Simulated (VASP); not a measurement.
# Cs2ScInBr6 (Fm-3m) in VASP: single point with r2SCAN

Aim: the single point of Cs2ScInBr6 with r2SCAN.

Everything below comes from runs of VASP 6.6.1. Logs are shortened: lines on timing, memory, paths and dates and some standing lists are left out, and cuts for length are marked.

**1. The cell of the first run**

Symmetry: Fm-3m, No. 225, cubic system. Conventional cell: a = 11.685 Å, b = 11.685 Å, c = 11.685 Å, α = 90.00°, β = 90.00°, γ = 90.00°. Cs (site symmetry -43m) has 12 Br at 4.14 Å and 4 Sc at 5.06 Å and 4 In at 5.06 Å within 5.4 Å. Within 3.5 Å of Sc (site symmetry m-3m) lie 6 Br at 2.67 Å. Within 4.2 Å of In (site symmetry m-3m) lie 6 Br at 3.17 Å. Within 3.5 Å of Br (site symmetry 4mm) lie 1 Sc at 2.67 Å and 1 In at 3.17 Å.

**2. Single point, r2SCAN**

POSCAR reads:

```
Cs2ScInBr6
1.0
    8.2625700000      0.0000000000      0.0000000000
    4.1312850000      7.1555955205      0.0000000000
    4.1312850000      2.3851985068      6.7463601547
Cs Sc In Br
2 1 1 6
Direct
    0.7500000000      0.7500000000      0.7500000000
    0.2500000000      0.2500000000      0.2500000000
    0.0000000000      0.0000000000      0.0000000000
    0.5000000000      0.5000000000      0.5000000000
    0.7712400000      0.2287600000      0.2287600000
    0.2287600000      0.2287600000      0.7712400000
    0.2287600000      0.7712400000      0.7712400000
    0.2287600000      0.7712400000      0.2287600000
    0.7712400000      0.2287600000      0.7712400000
    0.7712400000      0.7712400000      0.2287600000
```

INCAR.step1 reads:

```
SYSTEM = Cs2ScInBr6
ALGO = Normal ; EDIFF = 1E-4
ENCUT = 520 ; GGA = PE
ISMEAR = 0 ; LASPH = .TRUE.
LCHARG = .FALSE. ; LREAL = .FALSE.
LWAVE = .TRUE. ; NBANDS = 53
NELM = 100 ; PREC = Accurate
SIGMA = 0.01
```

INCAR.step2 reads:

```
SYSTEM = Cs2ScInBr6
ALGO = Normal ; EDIFF = 1E-6
ENCUT = 520 ; ISIF = 2
ISMEAR = 0 ; ISTART = 1
LASPH = .TRUE. ; LCHARG = .FALSE.
LMIXTAU = .TRUE. ; LREAL = .FALSE.
LWAVE = .FALSE. ; METAGGA = R2SCAN
NBANDS = 53 ; NELM = 100
PREC = Accurate ; SIGMA = 0.01
```

KPOINTS reads:

```
k-points
0
G
  3 3 3
  0 0 0
```

Potentials or basis: VASP PAW PBE potentials, release 64 (Cs_sv, Sc_sv, In_d, Br).

Run with:

```bash
$ cat potpaw_PBE.64/Cs_sv/POTCAR potpaw_PBE.64/Sc_sv/POTCAR potpaw_PBE.64/In_d/POTCAR potpaw_PBE.64/Br/POTCAR > POTCAR
$ cp INCAR.step1 INCAR
$ mpirun -np 1 vasp_std > vasp.out
$ cp INCAR.step2 INCAR
$ mpirun -np 1 vasp_std > vasp.out
```

OUTCAR:

```text
SYSTEM = Cs2ScInBr6
   EDIFF = 1E-6
   ENCUT = 520
   ISIF = 2
   ISMEAR = 0
   ISTART = 1
   LASPH = .TRUE.
   LREAL = .FALSE.
   METAGGA = R2SCAN
   NELM = 100
   PREC = Accurate

 ion  position               nearest neighbor table
   1  0.750  0.750  0.750-
   2  0.250  0.250  0.250-
   3  0.000  0.000  0.000-   5 2.67   7 2.67   6 2.67   8 2.67   9 2.67  10 2.67
   4  0.500  0.500  0.500-   5 3.17   7 3.17   6 3.17   8 3.17   9 3.17  10 3.17
   5  0.771  0.229  0.229-   3 2.67   4 3.17
   6  0.229  0.229  0.771-   3 2.67   4 3.17
   7  0.229  0.771  0.771-   3 2.67   4 3.17
   8  0.229  0.771  0.229-   3 2.67   4 3.17
   9  0.771  0.229  0.771-   3 2.67   4 3.17
  10  0.771  0.771  0.229-   3 2.67   4 3.17

  LATTYP: Found a face centered cubic cell.
 ALAT       =    11.6850385540

  Lattice vectors:

 A1 = (   8.2625700000,   0.0000000000,   0.0000000000)
 A2 = (   4.1312850000,   7.1555955205,   0.0000000000)
 A3 = (   4.1312850000,   2.3851985068,   6.7463601547)

Analysis of symmetry for initial positions (statically):
=====================================================================
 Subroutine PRICEL returns:
 Original cell was already a primitive cell.

 Routine SETGRP: Setting up the symmetry group for a
 face centered cubic supercell.

 Subroutine GETGRP returns: Found 48 space group operations
 (whereof 48 operations were pure point group operations)
 out of a pool of 48 trial point group operations.

The static configuration has the point symmetry O_h .

Analysis of symmetry for dynamics (positions and initial velocities):
=====================================================================
 Subroutine PRICEL returns:
 Original cell was already a primitive cell.

 Routine SETGRP: Setting up the symmetry group for a
 face centered cubic supercell.

 Subroutine GETGRP returns: Found 48 space group operations
 (whereof 48 operations were pure point group operations)
 out of a pool of 48 trial point group operations.

The dynamic configuration has the point symmetry O_h .

 Subroutine INISYM returns: Found 48 space group operations
 (whereof 48 operations are pure point group operations),
 and found     1 'primitive' translations

----------------------------------------------------------------------------------------

                                     Primitive cell

  volume of cell :     398.8692

  direct lattice vectors                    reciprocal lattice vectors
     8.262570000  0.000000000  0.000000000     0.121027719 -0.069875386 -0.049409359
     4.131285000  7.155595521  0.000000000     0.000000000  0.139750772 -0.049409359
     4.131285000  2.385198507  6.746360155     0.000000000  0.000000000  0.148228078

  length of vectors
     8.262570000  8.262570000  8.262570000     0.148228078  0.148228078  0.148228078

  position of ions in fractional coordinates (direct lattice)
     0.750000000  0.750000000  0.750000000
     0.250000000  0.250000000  0.250000000
     0.000000000  0.000000000  0.000000000
     0.500000000  0.500000000  0.500000000
     0.771240000  0.228760000  0.228760000
     0.228760000  0.228760000  0.771240000
     0.228760000  0.771240000  0.771240000
     0.228760000  0.771240000  0.228760000
     0.771240000  0.228760000  0.771240000
     0.771240000  0.771240000  0.228760000

  ion indices of the primitive-cell ions
   primitive index   ion index
                 1           1
                 2           2
                 3           3
                 4           4
                 5           5
                 6           6
                 7           7
                 8           8
                 9           9
                10          10

----------------------------------------------------------------------------------------

 KPOINTS: k-points

Automatic generation of k-mesh.
 Grid dimensions read from file:
 generate k-points for:    3    3    3

 Generating k-lattice:

  Cartesian coordinates                     Fractional coordinates (reciprocal lattice)
     0.040342573 -0.023291795 -0.016469786     0.333333333  0.000000000  0.000000000
     0.000000000  0.046583591 -0.016469786     0.000000000  0.333333333 -0.000000000
     0.000000000  0.000000000  0.049409359     0.000000000  0.000000000  0.333333333

  Length of vectors
     0.049409359  0.049409359  0.049409359

  Shift w.r.t. Gamma in fractional coordinates (k-lattice)
     0.000000000  0.000000000  0.000000000

 Subroutine IBZKPT returns following result:
 ===========================================

 Found      4 irreducible k-points:

 Following reciprocal coordinates:
            Coordinates               Weight
  0.000000  0.000000  0.000000      1.000000
  0.333333 -0.000000 -0.000000      8.000000
  0.333333  0.333333  0.000000      6.000000
 -0.333333  0.333333 -0.000000     12.000000
   k-points           NKPTS =      4   k-points in BZ     NKDIM =      4   number of bands    NBANDS=     53
   number of dos      NEDOS =    301   number of ions     NIONS =     10
   total plane-waves  NPLWV = 262144
   dimension x,y,z NGX =    64 NGY =   64 NGZ =   64
   dimension x,y,z NGXF=   128 NGYF=  128 NGZF=  128
   ions per type =               2   1   1   6
   NGX,Y,Z   is equivalent  to a cutoff of  12.88, 12.88, 12.88 a.u.
   NGXF,Y,Z  is equivalent  to a cutoff of  25.75, 25.75, 25.75 a.u.
 SYSTEM =  Cs2ScInBr6
   PREC   = accura    normal or accurate (medium, high low for compatibility)
   ISTART =      1    job   : 0-new  1-cont  2-samecut
   ICHARG =      0    charge: 1-file 2-atom 10-const
   ISPIN  =      1    spin polarized calculation?
   LNONCOLLINEAR =      F non collinear calculations
   LSORBIT =      F    spin-orbit coupling
   LASPH  =      T    aspherical Exc in radial PAW
   ENCUT  =  520.0 eV  38.22 Ry    6.18 a.u.  15.36 15.36 15.36*2*pi/ulx,y,z
   NELM   =    100;   NELMIN=  2; NELMDL=  0     # of ELM steps
   EDIFF  = 0.1E-05   stopping-criterion for ELM
   LREAL  =      F    real-space projection
   EDIFFG = 0.1E-04   stopping-criterion for IOM
   NSW    =      0    number of steps for IOM
   IBRION =     -1    ionic relax: 0-MD 1-quasi-New 2-CG
   NFREE  =      0    steps in history (QN), initial steepest desc. (CG)
   ISIF   =      2    stress and relaxation
   ISYM   =      2    0-nonsym 1-usesym 2-fastsym
   POTIM  = 0.5000    time-step for ionic-motion
   TEBEG  =    0.0;   TEEND  =   0.0 temperature during run
   PSTRESS=    0.0 pullay stress
   NELECT =      84.0000    total number of electrons
   NUPDOWN=      -1.0000    fix difference up-down
   EMIN   =  10.00;   EMAX   =-10.00  energy-range for DOS
   EFERMI =   0.00;   METHOD = LEGACY
   ISMEAR =     0;   SIGMA  =   0.01  broadening in eV -4-tet -1-fermi 0-gaus
   EFERMI_NEDOS =   21; number of points for ismear=-14 and -15
   IALGO  =     38    algorithm
   IMIX   =      4    mixing-type and parameters
     AMIX     =   0.40;   BMIX     =  1.00
     AMIX_MAG =   1.60;   BMIX_MAG =  1.00
  volume/ion in A,a.u.               =      39.89       269.17
  Fermi-wavevector in a.u.,A,eV,Ry     =   0.973997  1.840588 12.907450  0.948671
  Thomas-Fermi vector in A             =   2.104422
   LORBIT       =      0    0 simple, 1 ext, 2 COOP (PROOUT), +10 PAW based schemes
   METAGGA = R2SCAN    functional components
   LHFCALC =     F    Hartree Fock is set to
   AEXX    =    0.0000 exact exchange contribution
   IVDW    =     0    specifies the selected vdW correction
   LEPSILON=     F    determine dielectric tensor
   LRPA    =     F    only Hartree local field effects (RPA)
 non-spin polarized calculation
 Gauss-broadening in eV      SIGMA  =   0.01
  energy-cutoff  :      520.00
  volume of cell :      398.87
 maximum number of plane-waves:     10849
 NGX is ok and might be reduce to    64
   NGX = 31   NGY = 31   NGZ = 31

 number of electron      84.0000000 magnetization

 Free energy of the ion-electron system (eV)
  ---------------------------------------------------
  ext. energy  EPLUGINS =         0.00000000
  ---------------------------------------------------
  free energy    TOTEN  =      -181.42993514 eV

  energy without entropy =     -181.42993514  energy(sigma->0) =     -181.42993514

 E-fermi :   0.1396     XC(G=0):  -7.9138

 val. band max:       -0.0620491720   @ k =   0.3333  -0.0000  -0.0000
 cond. band min:       2.7364268581   @ k =   0.3333  -0.0000  -0.0000
 fundamental gap:      2.7984760301
 Fermi energy:         0.1395697259

 k-point     1 :       0.0000    0.0000    0.0000
  band No.  band energies     occupation
      1     -51.7440      2.00000
      2     -29.3617      2.00000
      3     -29.3617      2.00000
      4     -29.3617      2.00000
      5     -21.4377      2.00000
      6     -21.4345      2.00000
[... 45 lines left out ...]
     52       5.1759      0.00000
     53       5.1759      0.00000

 k-point     2 :       0.3333   -0.0000   -0.0000
  band No.  band energies     occupation
      1     -51.7440      2.00000
      2     -29.3617      2.00000
      3     -29.3617      2.00000
      4     -29.3617      2.00000
      5     -21.4368      2.00000
      6     -21.4352      2.00000
[... 45 lines left out ...]
     52       5.7456      0.00000
     53       5.7457      0.00000

 k-point     3 :       0.3333    0.3333    0.0000
  band No.  band energies     occupation
      1     -51.7440      2.00000
      2     -29.3617      2.00000
      3     -29.3617      2.00000
      4     -29.3617      2.00000
      5     -21.4368      2.00000
      6     -21.4352      2.00000
[... 45 lines left out ...]
     52       5.8473      0.00000
     53       5.8828      0.00000

 k-point     4 :      -0.3333    0.3333   -0.0000
  band No.  band energies     occupation
      1     -51.7440      2.00000
      2     -29.3617      2.00000
      3     -29.3617      2.00000
      4     -29.3617      2.00000
      5     -21.4360      2.00000
      6     -21.4359      2.00000
[... 45 lines left out ...]
     52       6.1045      0.00000
     53       6.3400      0.00000

------------------------ aborting loop because EDIFF is reached ----------------------------------------

  FORCE on cell =-STRESS in cart. coord.  units (eV):
  Direction    XX          YY          ZZ          XY          YZ          ZX
  --------------------------------------------------------------------------------------
  -------------------------------------------------------------------------------------
  Total       -1.5618381     -1.5618381     -1.5618381      0.0000000      0.0000000     -0.0000000
  in kB       -6.2735900     -6.2735900     -6.2735900      0.0000000      0.0000000     -0.0000000
  external PRESSURE =      -6.2735900 kB  Pullay stress =       0.0000000 kB

 VOLUME and BASIS-vectors are now :
 -----------------------------------------------------------------------------
  energy-cutoff  :      520.00
  volume of cell :      398.87
      direct lattice vectors                 reciprocal lattice vectors
     8.262570000  0.000000000  0.000000000     0.121027719 -0.069875386 -0.049409359
     4.131285000  7.155595521  0.000000000     0.000000000  0.139750772 -0.049409359
     4.131285000  2.385198507  6.746360155     0.000000000  0.000000000  0.148228078

 POSITION                                       TOTAL-FORCE (eV/Angst)
 -----------------------------------------------------------------------------------
     12.39386      7.15560      5.05977         0.000000     -0.000000      0.000000
      4.13129      2.38520      1.68659         0.000000      0.000000      0.000000
      0.00000      0.00000      0.00000         0.000000     -0.000000      0.000000
      8.26257      4.77040      3.37318         0.000000     -0.000000      0.000000
      8.26257      2.18255      1.54330         0.000000     -0.041167     -0.029110
      6.02143      3.47647      5.20306        -0.035652     -0.020584      0.029110
      8.26257      7.35824      5.20306         0.000000      0.041167      0.029110
      6.02143      6.06432      1.54330        -0.035652      0.020584     -0.029110
     10.50371      3.47647      5.20306         0.035652     -0.020584      0.029110
     10.50371      6.06432      1.54330         0.035652      0.020584     -0.029110
 -----------------------------------------------------------------------------------
    total drift:                               -0.000000     -0.000000     -0.000000

  FREE ENERGIE OF THE ION-ELECTRON SYSTEM (eV)
  ---------------------------------------------------
  free  energy   TOTEN  =      -181.4299351393 eV

  energy  without entropy=     -181.4299351393  energy(sigma->0) =     -181.42993514
```

It took 27 min on 1 thread of AMD EPYC 7R43 (Zen 3), shared host; peak memory 0.67 GiB.

What came out:

```yaml
Free_energy: -181.4299 eV
Pressure: -0.6 GPa
Largest_force: 0.050 eV/Å
Band_gap_on_the_k_mesh: 2.80 eV
```

Forces in eV/Å, atoms in the order of the input:
```
Cs   0.000  0.000  0.000
Cs   0.000  0.000  0.000
Sc   0.000  0.000  0.000
In   0.000  0.000  0.000
Br   0.000 -0.041 -0.029
Br  -0.036 -0.021  0.029
Br   0.000  0.041  0.029
Br  -0.036  0.021 -0.029
Br   0.036 -0.021  0.029
Br   0.036  0.021 -0.029
```

Levels at points of the mesh, in eV from the valence-band top:
```csv
k point,band 38,band 39,band 40,band 41,band 42,band 43,band 44,band 45,band 46,band 47
"(0.00, 0.00, 0.00)",-1.32,-0.97,-0.97,-0.97,-0.78,2.82,2.82,2.82,4.18,4.18
```

Caveat: the PAW data sets were made with another functional, which shifts forces and pressure a little; spin-orbit coupling is left out, which moves the levels of the heavy elements; an odd mesh through Γ misses points on the zone boundary, where band edges can lie.
